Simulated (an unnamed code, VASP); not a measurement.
# Cross-check of CuF2 between VASP and the unnamed code, part 2 of 2

Aim: how closely do two programs agree when they are given the same cell, functional and k mesh? The cell is taken from a series of VASP runs on this material, whose earlier steps may have relaxed, scaled or displaced it; both programs get it as it stands. Other levels of theory on this material are compared in a session of their own.

VASP 6.6.1 and the unnamed code.

So far. Step 2 (unnamed code: single point, PBEsol, DFT+U): The run ends at a pressure of 0.09 GPa, with forces up to 0.19 eV/Å.

## 3. VASP: single point, PBEsol, DFT+U

Level of this step: PBEsol, DFT+U (Cu d 4 eV), spin-polarised from an antiferromagnetic start; plane waves and PAW (Cu, F) (VASP).

The same cell, functional, mesh and smearing now go to VASP, with its own data sets and cutoff.

Lines of VASP's logs that name or quote its potential files are left out.

The input, INCAR:

```
SYSTEM = CuF2
PREC = Accurate
ENCUT = 480
EDIFF = 1E-07
NELM = 200
ISMEAR = 0
SIGMA = 0.03
LREAL = .FALSE.
ALGO = Normal
GGA = PS
NBANDS = 34
ISPIN = 2
MAGMOM = 0.72 -0.72 0 0 0 0
LDAU = .TRUE.
LDAUTYPE = 2
LDAUL = 2 -1
LDAUU = 4 0
LDAUJ = 0 0
LDAUPRINT = 1
LASPH = .TRUE.
LMAXMIX = 4
LORBIT = 11
LWAVE = .FALSE.
LCHARG = .FALSE.
KPAR = 8
```

The input, POSCAR:

```
CuF2
1.0
    3.3200000000      0.0000000000      0.0000000000
    0.0000000000      4.5400000000      0.0000000000
   -2.7868682953      0.0000000000      4.5589330534
Cu F
2 4
Direct
    0.0000000000      0.5000000000      0.5000000000
    0.0000000000      0.0000000000      0.0000000000
    0.2560000000      0.2000000000      0.8000000000
    0.7440000000      0.7000000000      0.7000000000
    0.7440000000      0.8000000000      0.2000000000
    0.2560000000      0.3000000000      0.3000000000
```

The input, KPOINTS:

```
Automatic mesh
0
Gamma
8 6 6
0 0 0
```

The projector-augmented-wave data sets are Cu and F (PBE family, release 64).

The run is started by

```console
mpirun -np 8 vasp_std
```

Numbers of over 12 decimals in the logs are rounded to 6 here.

The program printed:

```text
[banner, memory and clock lines left out]
running    8 mpi-ranks, on    1 nodes
 distrk:  each k-point on    1 cores,    8 groups
 distr:  one band on    1 cores,    1 groups

 POSCAR found type information on POSCAR CuF
 POSCAR found :  2 types and       6 ions
|                                                                             |
|           W    W    AA    RRRRR   N    N  II  N    N   GGGG   !!!           |
|           W    W   A  A   R    R  NN   N  II  NN   N  G    G  !!!           |
|           W    W  A    A  R    R  N N  N  II  N N  N  G       !!!           |
|           W WW W  AAAAAA  RRRRR   N  N N  II  N  N N  G  GGG   !            |
|           WW  WW  A    A  R   R   N   NN  II  N   NN  G    G                |
|           W    W  A    A  R    R  N    N  II  N    N   GGGG   !!!           |
|                                                                             |
|     For optimal performance we recommend to set                             |
|       NCORE = 2 up to number-of-cores-per-socket                            |
|     NCORE specifies how many cores store one orbital (NPAR=cpu/NCORE).      |
|     This setting can greatly improve the performance of VASP for DFT.       |
|     The default, NCORE=1 might be grossly inefficient on modern             |
|     multi-core architectures or massively parallel machines. Do your        |
|     Unfortunately you need to use the default for GW and RPA                |
|     calculations (for HF NCORE is supported but not extensively tested      |
|     yet).                                                                   |
|                                                                             |

|                                                                             |
|               ----> ADVICE to this user running VASP <----                  |
|                                                                             |
|     You enforced a specific xc type in the INCAR file but a different       |
|     [... a line on the potential file left out ...]
|     I HOPE YOU KNOW WHAT YOU ARE DOING!                                     |
|                                                                             |

 LDA part: xc-table for (Slater+PW92), standard interpolation
 POSCAR, INCAR and KPOINTS ok, starting setup
 FFT: planning ... GRIDC
 FFT: planning ... GRID_SOFT
 FFT: planning ... GRID
 WAVECAR not read
 entering main loop
       N       E                     dE             d eps       ncg     rms          rms(c)
DAV:   1     0.605140603587E+03    0.60514E+03   -0.23707E+04 14670   0.200E+03
DAV:   2     0.597864333639E+02   -0.54535E+03   -0.50073E+03 15002   0.480E+02
DAV:   3    -0.230525815896E+02   -0.82839E+02   -0.79555E+02 15482   0.205E+02
DAV:   4    -0.264986993929E+02   -0.34461E+01   -0.34199E+01 19108   0.454E+01
DAV:   5    -0.265592893529E+02   -0.60590E-01   -0.60506E-01 17014   0.576E+00    0.142E+01
DAV:   6    -0.232023085693E+02    0.33570E+01   -0.24009E+01 20424   0.104E+02    0.507E+00
DAV:   7    -0.236214713689E+02   -0.41916E+00   -0.35180E+00 21818   0.406E+01    0.331E+00
DAV:   8    -0.236665894669E+02   -0.45118E-01   -0.61900E-01 22060   0.234E+01    0.225E+00
DAV:   9    -0.236537422012E+02    0.12847E-01   -0.12941E-01 22498   0.170E+01    0.872E-01
DAV:  10    -0.236582598673E+02   -0.45177E-02   -0.46964E-02 22576   0.463E+00    0.220E-01
DAV:  11    -0.236588447828E+02   -0.58492E-03   -0.74815E-03 21130   0.103E+00    0.708E-02
DAV:  12    -0.236589894030E+02   -0.14462E-03   -0.22314E-04 22728   0.432E-01    0.499E-02
DAV:  13    -0.236590655662E+02   -0.76163E-04   -0.65061E-05 20674   0.181E-01    0.238E-02
DAV:  14    -0.236590704735E+02   -0.49073E-05   -0.18748E-05 22172   0.107E-01    0.810E-03
DAV:  15    -0.236590741297E+02   -0.36562E-05   -0.65321E-06 21974   0.496E-02    0.568E-03
DAV:  16    -0.236590750685E+02   -0.93874E-06   -0.13703E-06 22258   0.316E-02    0.239E-03
DAV:  17    -0.236590753902E+02   -0.32170E-06   -0.11264E-07 11682   0.125E-02    0.159E-03
DAV:  18    -0.236590756346E+02   -0.24444E-06   -0.17097E-07  9618   0.146E-02    0.799E-04
DAV:  19    -0.236590757240E+02   -0.89374E-07   -0.18829E-07 11300   0.638E-03
   1 F= -.23659076E+02 E0= -.23659076E+02  d E =-.240500E-21  mag=    -0.0000
```

Hardware: 8 MPI ranks of Intel Xeon Platinum 8375C at 2.90GHz (Ice Lake), shared host.

Parts of OUTCAR (step 3):

```text
ion  position               nearest neighbor table
   1  0.000  0.500  0.500-   4 1.91   6 1.91   5 1.93   3 1.93   4 2.31   6 2.31
   2  0.000  0.000  0.000-   3 1.91   5 1.91   4 1.93   6 1.93   5 2.31   3 2.31
   3  0.256  0.200  0.800-   2 1.91   1 1.93   2 2.31
   4  0.744  0.700  0.700-   1 1.91   2 1.93   1 2.31
   5  0.744  0.800  0.200-   2 1.91   1 1.93   2 2.31
   6  0.256  0.300  0.300-   1 1.91   2 1.93   1 2.31

  LATTYP: Found a simple monoclinic cell.
 ALAT       =     3.3200000000
 B/A-ratio  =     1.3674698795
 C/A-ratio  =     1.3825301205
 COS(beta)  =    -0.1161506982

 Subroutine GETGRP returns: Found  4 space group operations
 (whereof  2 operations were pure point group operations)

The static configuration has the point symmetry S_2 .
 The point group associated with its full space group is C_2h.

 Found    104 irreducible k-points:

   k-points           NKPTS =    104   k-points in BZ     NKDIM =    104   number of bands    NBANDS=     34

   dimension x,y,z NGX =    24 NGY =   32 NGZ =   40
   dimension x,y,z NGXF=    48 NGYF=   64 NGZF=   80

   ENCUT  =  480.0 eV  35.28 Ry    5.94 a.u.   5.93  8.11  9.55*2*pi/ulx,y,z

   NELECT =      50.0000    total number of electrons

 k-points in reciprocal lattice and weights: Automatic mesh
   0.00000000  0.00000000  0.00000000       0.003
   0.12500000  0.00000000  0.00000000       0.007
   0.25000000  0.00000000  0.00000000       0.007
   0.37500000  0.00000000 -0.00000000       0.007
   0.50000000  0.00000000  0.00000000       0.003
   0.00000000  0.16666667  0.00000000       0.007
   0.12500000  0.16666667  0.00000000       0.014
   0.25000000  0.16666667  0.00000000       0.014
   0.37500000  0.16666667 -0.00000000       0.014
[...]
o =  0.9866  v =  0.0000  0.0000  0.0000  0.0000  0.0000  0.5121  0.2856  0.2716 -0.6419 -0.4128      0.0000  0.0000  0.0000  0.0000  0.0000  0.0000  0.0000  0.0000  0.0000  0.0000
  o =  1.0211  v =  0.0000  0.0000  0.0000  0.0000  0.0000 -0.3967  0.7418  0.2124  0.3379 -0.3647      0.0000  0.0000  0.0000  0.0000  0.0000  0.0000  0.0000  0.0000  0.0000  0.0000

 average (electrostatic) potential at core
       1 -69.0481       2 -69.0481       3 -77.2226       4 -77.2226       5 -77.2226
       6 -77.2226

 E-fermi :   0.5224

 spin component 1
 k-point     1 :       0.0000    0.0000    0.0000
  band No.  band energies     occupation
    ...
     21      -1.1226      1.00000
     22      -0.8875      1.00000
     23      -0.7994      1.00000
     24      -0.0172      1.00000
     25       0.2996      1.00000
     26       2.8875      0.00000
     27       4.7122      0.00000
     28      10.1295      0.00000
     29      10.2552      0.00000
     30      11.0433      0.00000
    ...

 k-point     2 :       0.1250    0.0000    0.0000
  band No.  band energies     occupation
    ...
     21      -0.9316      1.00000
     22      -0.8448      1.00000
     23      -0.8037      1.00000
     24      -0.2133      1.00000
     25       0.1087      1.00000
     26       2.8822      0.00000
     27       5.2594      0.00000
     28      10.3332      0.00000
     29      10.5412      0.00000
     30      11.3836      0.00000
    ...

 k-point     3 :       0.2500    0.0000    0.0000
  band No.  band energies     occupation
    ...
     21      -0.9759      1.00000
     22      -0.7958      1.00000
     23      -0.7712      1.00000
     24      -0.3995      1.00000
     25      -0.2857      1.00000
     26       2.8839      0.00000
     27       6.5998      0.00000
     28      10.4668      0.00000
     29      11.3761      0.00000
     30      12.0485      0.00000
    ...

 k-point     4 :       0.3750    0.0000   -0.0000
  band No.  band energies     occupation
    ...
     21      -1.2982      1.00000
     22      -0.9512      1.00000
     23      -0.8128      1.00000
     24      -0.6795      1.00000
     25       0.0520      1.00000
     26       2.9068      0.00000
     27       8.2371      0.00000
     28      10.5991      0.00000
     29      11.3067      0.00000
     30      11.7044      0.00000
    ...

 k-point     5 :       0.5000    0.0000    0.0000
  band No.  band energies     occupation
    ...
     21      -1.4728      1.00000
     22      -1.1061      1.00000
     23      -0.8331      1.00000
     24      -0.6789      1.00000
     25       0.2319      1.00000
     26       2.9230      0.00000
     27       9.4883      0.00000
     28      10.4293      0.00000
     29      10.7635      0.00000
     30      11.1632      0.00000
    ...

 k-point     6 :       0.0000    0.1667    0.0000
  band No.  band energies     occupation
    ...
     21      -0.9588      1.00000
     22      -0.9108      1.00000
     23      -0.8496      1.00000
     24      -0.0537      1.00000
     25       0.2520      1.00000
     26       2.8725      0.00000
     27       5.1020      0.00000
     28       9.6308      0.00000
     29      10.4079      0.00000
     30      11.1937      0.00000
    ...

  Total       -1.1675219     -1.2791218     -1.3600350      0.0000000      0.0000000      0.1555859
  in kB      -27.2219025    -29.8239618    -31.7105312      0.0000000      0.0000000      3.6276352
  external PRESSURE =     -29.5854652 kB  Pullay stress =       0.0000000 kB

  energy-cutoff  :      480.00
  volume of cell :       68.72
      direct lattice vectors                 reciprocal lattice vectors
     3.320000000  0.000000000  0.000000000     0.301204819  0.000000000  0.184126012
     0.000000000  4.540000000  0.000000000     0.000000000  0.220264317  0.000000000
    -2.786868295  0.000000000  4.558933053     0.000000000  0.000000000  0.219349569

 POSITION                                       TOTAL-FORCE (eV/Angst)
 -----------------------------------------------------------------------------------
     -1.39343      2.27000      2.27947         0.000000      0.000000      0.000000
      0.00000      0.00000      0.00000         0.000000      0.000000      0.000000
     -1.37957      0.90800      3.64715         0.013703      0.133447     -0.137068
      0.51927      3.17800      3.19125        -0.013703      0.133447      0.137068
      1.91271      3.63200      0.91179        -0.013703     -0.133447      0.137068
      0.01386      1.36200      1.36768         0.013703     -0.133447     -0.137068
 -----------------------------------------------------------------------------------
    total drift:                                0.000000      0.000000     -0.000000

  FREE ENERGIE OF THE ION-ELECTRON SYSTEM (eV)
  ---------------------------------------------------
  free  energy   TOTEN  =       -23.6590757240 eV

  energy  without entropy=      -23.6590757240  energy(sigma->0) =      -23.65907572

 total charge
# of ion       s       p       d       tot
------------------------------------------
    1        0.299   0.338   9.087   9.724
    2        0.299   0.338   9.087   9.724
    3        1.738   4.343   0.000   6.082
    4        1.738   4.343   0.000   6.082
    5        1.738   4.343   0.000   6.082
    6        1.738   4.343   0.000   6.082
--------------------------------------------------
tot          7.551  18.050  18.174  43.776

 magnetization (x)
# of ion       s       p       d       tot
------------------------------------------
    1       -0.003  -0.003   0.770   0.765
    2        0.003   0.003  -0.770  -0.765
    3        0.000   0.001   0.000   0.001
    4       -0.000  -0.001   0.000  -0.001
    5        0.000   0.001   0.000   0.001
    6       -0.000  -0.001   0.000  -0.001
--------------------------------------------------
tot          0.000   0.000   0.000   0.000

[... 1 further part left out ...]
```

The run ends at a pressure of -2.96 GPa, with forces up to 0.19 eV/Å.

## 4. Differences

Known differences besides the potentials themselves: U acts on the PAW sphere in VASP and on atomic orbitals in the unnamed code, so only states and trends compare; the data sets hold 66 valence electrons in the unnamed code (default PAW (the set named soft_2) files) and 50 in VASP; the cutoff is 420 eV in the unnamed code and 480 eV in VASP; the unnamed code makes its cores anew for this functional, VASP keeps those of its PBE data sets; site moments are counted in spheres of each program's own size. Total energies have different zeros and are not compared.

Both answers:

```
                                        quantity  unnamed  VASP  difference
                                  pressure (GPa)    0.09  -2.96       +3.05
pressure without the unnamed code's Pulay correction (GPa)   -0.72  -2.96       +2.24
                          gap on the k mesh (eV)   1.855  2.087      -0.232
                              moment on Cu1 (μB)    0.73   0.77       -0.03
                              moment on Cu2 (μB)   -0.73  -0.77       +0.03
```

Forces (eV/Å; atoms numbered as in POSCAR):

```
atom        unnamed x, y, z           VASP x, y, z
 Cu1    0.000, 0.000, 0.000    0.000, 0.000, 0.000
 Cu2    0.000, 0.000, 0.000    0.000, 0.000, 0.000
  F3   0.034, 0.132, -0.136   0.014, 0.133, -0.137
  F4   -0.034, 0.132, 0.136   -0.014, 0.133, 0.137
  F5  -0.034, -0.132, 0.136  -0.014, -0.133, 0.137
  F6  0.034, -0.132, -0.136  0.014, -0.133, -0.137
```

The forces differ by 9.6 meV/Å r.m.s., which is 10.6 % of the r.m.s. force of 0.09 eV/Å (both taken over all components). A gap on the mesh is an upper bound, since the band edges may lie between its points. The unnamed code's pressure holds a Pulay correction of 0.81 GPa; VASP's holds none.

## 5. Outcome

```
r.m.s. force difference (single point, PBEsol, DFT+U)         : 9.6 meV/Å
difference in pressure (single point, PBEsol, DFT+U)          : 3.0 GPa
difference in gap on the k mesh (single point, PBEsol, DFT+U) : -0.23 eV
```

In words: The difference in pressure is 3.0 GPa (single point, PBEsol, DFT+U). 11 further runs of this series are not shown here. How closely two codes agree says nothing of how well the functional describes the real material.

[Lines on the potential files, build, host, timing and source positions are cut from VASP's logs without a mark.]

[Logs are printed without paths, hosts, clocks, repeated set-up lines and the standing remarks that a program may print on its own settings, such as how far it seeks lower states.]

[Hosts, paths, dates, database ids (printed as entryN), source tags and the programs' standing remarks are cut or masked in the printed files.]
